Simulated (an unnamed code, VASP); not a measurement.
# Te2W: VASP beside the unnamed code

Aim: how closely do two programs agree when they are given the same cell, functional and k mesh? The cell is taken from a series of runs on this material, whose earlier steps may have relaxed, scaled, displaced or heated it; both programs get it as it stands.

Calculated with the unnamed code; plane waves, with VASP 6.6.1 beside it; PBE.

## (1) The starting structure

The cell holds 3 atoms: 1 W and 2 Te. Its edges and angles: a = 3.558 Å, b = 3.558 Å, c = 18.630 Å, α = 90.0°, β = 90.0°, γ = 120.0°. Vacuum lies along c.

## (2) the unnamed code: single point, PBE

The unnamed code runs on its default PAW (the set named soft_2) files.

With cell and atoms fixed, the geometry can't cause a difference; cores, projectors, grids and the points listed under the comparison can.

File input.yaml:

```yaml
crystal:
  lattice:
    - [3.5583152759, 2.8e-09, 0.0]
    - [-1.7791576404, 3.0815914222, 0.0]
    - [0.0, 0.0, 18.63]
  atoms:
    - { symbol: W, position: [0.6666666667, 0.3333333333, 0.5] }
    - { symbol: Te, position: [0.0, 0.0, 0.5973407265] }
    - { symbol: Te, position: [0.0, 0.0, 0.4026592735] }
kpoints:
  mp_grid: { grid: [5, 5, 1] }
scf:
  occupations: { method: fixed }
  n_extra_bands: 16
hamiltonian:
  xc: pbe
  pseudopotentials: { kind: paw }
output:
  optics:
    e_range: [0, 15]
    de: 0.05
    sigma: 0.15
    nscf_kmesh: { grid: [7, 7, 1] }
    kdotp_interpolation: "off"
    bands: scf
```

Run with:

```
> dft run input.yaml --threads 4 --pin off --max-ram 8192MiB --backend cpu --events-out ev --progress --plain --runs-dir out
```

Numbers of over 12 decimals in the logs are rounded to 6 here.

Output:

```text
scf.n_extra_bands = 16 over 23 filled bands (N_el = 46.0): the run solves 39 bands
Engine: dft, x86_64-unknown-linux-gnu
Pseudopotentials: kind: paw
Pseudopotential: W, paw, valence charge 14, recommended cutoff 420 eV (normal), W.paw
Pseudopotential: Te, paw, valence charge 16, recommended cutoff 420 eV (normal), Te.paw
Functional definition: PBE
  parameter kappa = 0.804
  parameter beta = 0.066725
  exchange = pbe_x(kappa = kappa, mu = beta*pi^2/3)
  correlation = pbe_c(beta = beta)
Crystal: 3 atoms, lattice volume = 204.283 Å³
Basis set: ecut = 420 eV, 3957 PW (Γ)
Bands: 39, of which v1, the nominal top of the filled ones, is band 23 counted from 1 (22 counted from 0)
Symmetry: 12 space group operations
Space group: P-6m2 (ITA 187), of the structure as read, at distance tolerance 5.9e-5 Å
k-points: 5 of 25 (time reversal used)
Non-local potential: W, projectors of the file, l = 0: 3, l = 1: 2, l = 2: 2, l = 3: 1
Non-local potential: Te, projectors of the file, l = 0: 2, l = 1: 2, l = 2: 2, l = 3: 2
PAW form: soft (Blöchl's): semilocal exchange-correlation on the pseudo side does not see the compensation charge
PAW one-centre angular grid: W, 590 points (default); XC on 64 Gauss nodes
PAW one-centre angular grid: Te, 590 points (default); XC on 64 Gauss nodes
Initial density: superposition of atomic densities (neutral atoms: chi_scale 0, normalization atom), corrected by the library's trained network
Initial wavefunctions: pseudopotential atomic-orbital guess
Functional: x = pbe(κ = 0.804, μ = 0.219515), c = pbe(β = 0.066725)
SCF iter   1: F=—  HF=-24344.920881 eV  |F-HF|=—  |Δ(HF+E_count)|=         —  Δρ=2.69e-3  dr2=7.00e-3  ethr=1.77e-3  ⟨swp⟩=5.8  Hψ=726  notcnv=0  defer=67
preconditioner: auto → Resta (q_TF=auto, 2.128 Å⁻¹)  ε∞=2.0  [insulator: Δε(μ)=1.564 eV  Ē_g=11.220 eV  n_scr=30 (ndim 8)  ℏωp=11.0 eV  f_vac=0.604  ε∞_Penn≈2.0  vacuum switching on, ρ_ref=9.1e-3 e/Å³]
SCF iter   2: F=—  HF=-24344.926428 eV  |F-HF|=—  |Δ(HF+E_count)|=   5.55e-3  Δρ=1.42e-3  dr2=1.92e-3  ethr=1.52e-5  ⟨swp⟩=2.8  Hψ=376  notcnv=0  defer=70
SCF iter   3: F=—  HF=-24344.929112 eV  |F-HF|=—  |Δ(HF+E_count)|=   2.68e-3  Δρ=3.39e-4  dr2=1.30e-3  ethr=4.16e-6  ⟨swp⟩=2.2  Hψ=200  notcnv=0  defer=70
SCF iter   4: F=—  HF=-24344.928975 eV  |F-HF|=—  |Δ(HF+E_count)|=   1.37e-4  Δρ=2.23e-4  dr2=2.44e-4  ethr=2.82e-6  ⟨swp⟩=2.0  Hψ=187  notcnv=0  defer=70
SCF iter   5: F=—  HF=-24344.928954 eV  |F-HF|=—  |Δ(HF+E_count)|=   2.08e-5  Δρ=6.38e-5  dr2=7.84e-6  ethr=5.29e-7  ⟨swp⟩=2.0  Hψ=161  notcnv=0  defer=66
SCF iter   6: F=—  HF=-24344.928949 eV  |F-HF|=—  |Δ(HF+E_count)|=   5.33e-6  Δρ=1.47e-5  dr2=5.77e-7  ethr=1.70e-8  ⟨swp⟩=2.8  Hψ=284  notcnv=0  defer=66
SCF iter   7: F=—  HF=-24344.928939 eV  |F-HF|=—  |Δ(HF+E_count)|=   1.00e-5  Δρ=4.71e-6  dr2=7.61e-8  ethr=1.25e-9  ⟨swp⟩=2.0  Hψ=223  notcnv=0  defer=63
SCF iter   8: F=—  HF=-24344.928939 eV  |F-HF|=—  |Δ(HF+E_count)|=   6.29e-8  Δρ=6.88e-7  dr2=1.03e-9  ethr=1.65e-10  ⟨swp⟩=2.8  Hψ=251  notcnv=0  defer=63
SCF iter   9: F=—  HF=-24344.928939 eV  |F-HF|=—  |Δ(HF+E_count)|=   1.59e-9  Δρ=1.21e-7  dr2=2.96e-11  ethr=2.24e-12  ⟨swp⟩=3.2  Hψ=278  notcnv=0  defer=63
SCF iter  10: F=-24344.928939 eV  HF=-24344.928939 eV  |F-HF|=2.91e-11  |Δ(HF+E_count)|=  1.09e-11  Δρ=2.73e-8  dr2=1.40e-12  ethr=1.00e-12  ⟨swp⟩=16.4  Hψ=1198  notcnv=0
SCF 1 converged in 10 iterations: F = -24344.928939 eV  dr2 = 1.40e-12
  greatest PAW one-centre occupation: 0.999 electrons in one spin orbital (limit 2), on the W atom at site 0 (counted from 0), in its partial waves of l = 0
NSCF: frozen V_eff on 8 k-points
NSCF: frozen V_eff on 1 k-points
[...]
SCF converged after 10 iterations
Free energy (F): -24344.928939 eV
Harris-Foulkes:  -24344.928939 eV  (|F-HF|=2.91e-11)
Internal energy: -24344.928939 eV  (E = F + TS)
E sigma→0 (E₀):  -24344.928939 eV
Fermi energy:    1.508689 eV
--- Per-component energies (eV) ---
  E_band       = -1109.268887
  E_kinetic    = 811.725435
  E_local      = -29753.798573  (includes V_loc(G=0)·N_el)
  E_nonlocal   = -618.348847
  E_hartree    = 14892.343107
  E_xc         = -515.137862
  E_vxc        = -446.649930  (∫ρ·V_xc dr)
  E_paw        = -17888.439258  (= ΣΔE_a)
  E_vpaw       = -886.882766  (= ΣTr[D̂ρ^β])
  E_aug_tail   = -0.000424  (compensation charges beyond the density's cutoff)
  E_ewald      = 8726.727483
  E_smearing   = -0.000000  (= −TS)
  E_closure    = 0.000000  (closes the sum)
  Σ components = -24344.928939   (vs F -24344.928939, Δ=0.00e0)
--- Band table (eV; the first three rows and the last of 5) ---
  k-point 0: bands = [... 19 lower, -0.0586, 0.8467, 0.8467, 1.2490, 4.7923, 4.7923, 5.0576, 5.0576, ... 12 higher]
  k-point 1: bands = [... 19 lower, 0.1944, 0.3733, 0.5709, 1.0506, 3.5100, 4.0291, 4.2244, 5.2750, ... 12 higher]
  k-point 2: bands = [... 19 lower, -0.5772, -0.0012, 0.6364, 1.1006, 3.5112, 3.5445, 4.9155, 5.5063, ... 12 higher]
  k-point 4: bands = [... 19 lower, -1.2226, -1.0549, -0.0503, 1.5087, 3.2078, 4.1504, 4.1764, 5.4975, ... 12 higher]
```

Run time: 3.5 s. Hardware: 4 threads of Intel Xeon Platinum 8488C (Sapphire Rapids), shared host; peak memory 0.54 GiB.

## (3) VASP: single point, PBE

The same cell, functional and mesh now go to VASP, with its own data sets.

Lines of VASP's logs that name or quote its potential files are left out.

File INCAR:

```
SYSTEM = Te2W
PREC = Accurate
ENCUT = 520
EDIFF = 1E-06
NELM = 120
ISMEAR = 0
SIGMA = 0.01
LREAL = .FALSE.
ALGO = Normal
GGA = PE
NBANDS = 15
LASPH = .TRUE.
LORBIT = 11
LWAVE = .FALSE.
LCHARG = .FALSE.
ISIF = 2
GGA_COMPAT = .FALSE.
EFERMI = MIDGAP
KPAR = 2
```

File POSCAR:

```
Te2W
1.0
    3.5583152759      0.0000000028      0.0000000000
   -1.7791576404      3.0815914222      0.0000000000
    0.0000000000      0.0000000000     18.6300000000
W Te
1 2
Direct
    0.6666666667      0.3333333333      0.5000000000
    0.0000000000      1.0000000000      0.5973407265
    0.0000000000      1.0000000000      0.4026592735
```

File KPOINTS:

```
Automatic mesh
0
Gamma
5 5 1
0 0 0
```

PAW data sets: W and Te (PBE family, release 64).

Run with:

```
> mpirun -np 2 vasp_std
```

Output:

```text
[banner, memory and clock lines left out]
running    2 mpi-ranks, on    1 nodes
 distrk:  each k-point on    1 cores,    2 groups
 distr:  one band on    1 cores,    1 groups

 POSCAR found type information on POSCAR W Te
 POSCAR found :  2 types and       3 ions
 LDA part: xc-table for (Slater+PW92), standard interpolation
 POSCAR, INCAR and KPOINTS ok, starting setup
 FFT: planning ... GRIDC
 FFT: planning ... GRID_SOFT
 FFT: planning ... GRID
 WAVECAR not read
 entering main loop
       N       E                     dE             d eps       ncg     rms          rms(c)
DAV:   1     0.113002628966E+03    0.11300E+03   -0.56862E+03   150   0.869E+02
DAV:   2    -0.810605041706E+01   -0.12111E+03   -0.11047E+03   216   0.155E+02
DAV:   3    -0.198990146906E+02   -0.11793E+02   -0.11611E+02   213   0.571E+01
DAV:   4    -0.202321669241E+02   -0.33315E+00   -0.33279E+00   187   0.118E+01
DAV:   5    -0.202438083773E+02   -0.11641E-01   -0.11641E-01   239   0.202E+00    0.186E+01
DAV:   6    -0.197003600163E+02    0.54345E+00   -0.19681E+00   217   0.829E+00    0.859E+00
DAV:   7    -0.196171279264E+02    0.83232E-01   -0.13887E+00   178   0.759E+00    0.438E+00
DAV:   8    -0.194802083920E+02    0.13692E+00   -0.25273E-01   185   0.368E+00    0.873E-01
DAV:   9    -0.194788010107E+02    0.14074E-02   -0.59373E-02   199   0.141E+00    0.339E-01
DAV:  10    -0.194771999790E+02    0.16010E-02   -0.39629E-03   192   0.433E-01    0.238E-01
DAV:  11    -0.194768811035E+02    0.31888E-03   -0.58790E-04   192   0.146E-01    0.151E-01
DAV:  12    -0.194767805763E+02    0.10053E-03   -0.32662E-04   207   0.110E-01    0.736E-02
DAV:  13    -0.194767719488E+02    0.86276E-05   -0.15390E-04   192   0.642E-02    0.254E-02
DAV:  14    -0.194768315643E+02   -0.59616E-04   -0.24882E-05   178   0.278E-02    0.178E-02
DAV:  15    -0.194768612194E+02   -0.29655E-04   -0.13199E-05   164   0.168E-02    0.202E-02
DAV:  16    -0.194768899331E+02   -0.28714E-04   -0.93046E-06   164   0.109E-02    0.617E-03
DAV:  17    -0.194768942397E+02   -0.43066E-05   -0.75273E-07   175   0.349E-03    0.592E-03
DAV:  18    -0.194769247047E+02   -0.30465E-04   -0.50184E-06   171   0.106E-02    0.468E-03
DAV:  19    -0.194769288328E+02   -0.41281E-05   -0.26435E-07   145   0.377E-03    0.378E-03
DAV:  20    -0.194769391296E+02   -0.10297E-04   -0.10321E-06   133   0.403E-03    0.800E-04
DAV:  21    -0.194769415947E+02   -0.24652E-05   -0.16550E-07   131   0.190E-03    0.137E-03
DAV:  22    -0.194769423031E+02   -0.70835E-06   -0.38846E-08   138   0.841E-04
   1 F= -.19476942E+02 E0= -.19476942E+02  d E =0.000000E+00
```

Parts of OUTCAR (step 3):

```text
ion  position               nearest neighbor table
   1  0.667  0.333  0.500-   2 2.74   3 2.74   2 2.74   3 2.74   2 2.74   3 2.74
   2  0.000  0.000  0.597-   1 2.74   1 2.74   1 2.74   3 3.63
   3  0.000  0.000  0.403-   1 2.74   1 2.74   1 2.74   2 3.63

  LATTYP: Found a hexagonal cell.
 ALAT       =     3.5583152759
 C/A-ratio  =     5.2356237589

 Subroutine GETGRP returns: Found 12 space group operations
 (whereof 12 operations were pure point group operations)

The static configuration has the point symmetry D_3h.

 Found      5 irreducible k-points:

   k-points           NKPTS =      5   k-points in BZ     NKDIM =      5   number of bands    NBANDS=     15

   dimension x,y,z NGX =    28 NGY =   28 NGZ =  140
   dimension x,y,z NGXF=    56 NGYF=   56 NGZF=  280

   ENCUT  =  520.0 eV  38.22 Ry    6.18 a.u.   6.62  6.62 34.64*2*pi/ulx,y,z

   NELECT =      18.0000    total number of electrons

 k-points in reciprocal lattice and weights: Automatic mesh
   0.00000000  0.00000000  0.00000000       0.040
   0.20000000 -0.00000000  0.00000000       0.240
   0.40000000 -0.00000000  0.00000000       0.240
   0.20000000  0.20000000  0.00000000       0.240
   0.40000000  0.20000000  0.00000000       0.240

 average (electrostatic) potential at core
       1 -46.0096       2 -94.5725       3 -94.5725

 E-fermi :   0.1886

 k-point     1 :       0.0000    0.0000    0.0000
  band No.  band energies     occupation
    ...
      5      -2.1574      2.00000
      6      -2.1574      2.00000
      7      -1.2539      2.00000
      8      -1.2539      2.00000
      9      -0.8503      2.00000
     10       2.7113      0.00000
     11       2.7113      0.00000
     12       2.9740      0.00000
     13       2.9740      0.00000
     14       3.5395      0.00000
    ...

 k-point     2 :       0.2000   -0.0000    0.0000
  band No.  band energies     occupation
    ...
      5      -3.0430      2.00000
      6      -1.9022      2.00000
      7      -1.7243      2.00000
      8      -1.5096      2.00000
      9      -1.0480      2.00000
     10       1.4140      0.00000
     11       1.9266      0.00000
     12       2.1329      0.00000
     13       3.1826      0.00000
     14       4.2453      0.00000
    ...

 k-point     3 :       0.4000   -0.0000    0.0000
  band No.  band energies     occupation
    ...
      5      -4.0515      2.00000
      6      -2.6716      2.00000
      7      -2.0795      2.00000
      8      -1.4573      2.00000
      9      -0.9873      2.00000
     10       1.3964      0.00000
     11       1.4344      0.00000
     12       2.8147      0.00000
     13       3.4008      0.00000
     14       3.5360      0.00000
    ...

  Total       -0.1638858     -0.1638858     -0.2911459      0.0000000      0.0000000      0.0000000
  in kB       -1.2853447     -1.2853447     -2.2834363      0.0000000      0.0000000      0.0000000
  external PRESSURE =      -1.6180419 kB  Pullay stress =       0.0000000 kB

  energy-cutoff  :      520.00
  volume of cell :      204.28
      direct lattice vectors                 reciprocal lattice vectors
     3.558315276  0.000000003  0.000000000     0.281031871  0.162253827  0.000000000
    -1.779157640  3.081591422  0.000000000    -0.000000000  0.324507653  0.000000000
     0.000000000  0.000000000 18.630000000     0.000000000  0.000000000  0.053676865

 POSITION                                       TOTAL-FORCE (eV/Angst)
 -----------------------------------------------------------------------------------
      1.77916      1.02720      9.31500        -0.000000      0.000000      0.000000
      0.00000      0.00000     11.12846         0.000000     -0.000000     -0.077311
      0.00000      0.00000      7.50154        -0.000000      0.000000      0.077311
 -----------------------------------------------------------------------------------
    total drift:                                0.000000     -0.000000      0.000000

  FREE ENERGIE OF THE ION-ELECTRON SYSTEM (eV)
  ---------------------------------------------------
  free  energy   TOTEN  =       -19.4769423031 eV

  energy  without entropy=      -19.4769423031  energy(sigma->0) =      -19.47694230

 total charge
# of ion       s       p       d       tot
------------------------------------------
    1        0.506   0.507   4.112   5.125
    2        1.380   1.990   0.063   3.433
    3        1.380   1.990   0.063   3.433
--------------------------------------------------
tot          3.266   4.488   4.238  11.991

[... 2 further parts left out ...]
```

## (4) Differences

Known differences besides the potentials themselves: fixed occupations in the unnamed code, narrow Gaussian smearing in VASP; the data sets hold 46 valence electrons in the unnamed code (on its default PAW (the set named soft_2) files) and 18 in VASP; the cutoff is 420 eV in the unnamed code and 520 eV in VASP. Total energies have different zeros and are not compared.

Both answers:

```csv
quantity,unnamed code,VASP,difference
gap on the k mesh (eV),1.559,1.553,+0.006
```

A gap on the mesh is an upper bound, since the band edges may lie between its points; neither run holds spin-orbit coupling, which can move the band edges of a compound of W. Where the cell holds vacuum, a pressure given here is an average over it and none of the material.

## (5) What came out

| Property | Result |
| --- | --- |
| difference in gap on the k mesh (single point, PBE) | 0.0063 eV |

In words: The difference in gap on the k mesh is 0.0063 eV (single point, PBE), within the 0.08 eV picked in this series as the mark of a large difference. The data sets hold unlike numbers of valence electrons (46 in the unnamed code and 18 in VASP), so part of the differences may come from the potentials. How closely two codes agree says nothing of how well the functional describes the real material.

[Lines on the potential files, build, host, timing and source positions are cut from VASP's logs without a mark.]

[Logs are printed without paths, hosts, clocks, repeated set-up lines and the standing remarks that a program may print on its own settings, such as how far it seeks lower states.]

[Hosts, paths, dates, database ids (printed as entryN), source tags and the programs' standing remarks are cut or masked in the printed files.]

[VASP runs that did not converge can be left out without a line of their own.]
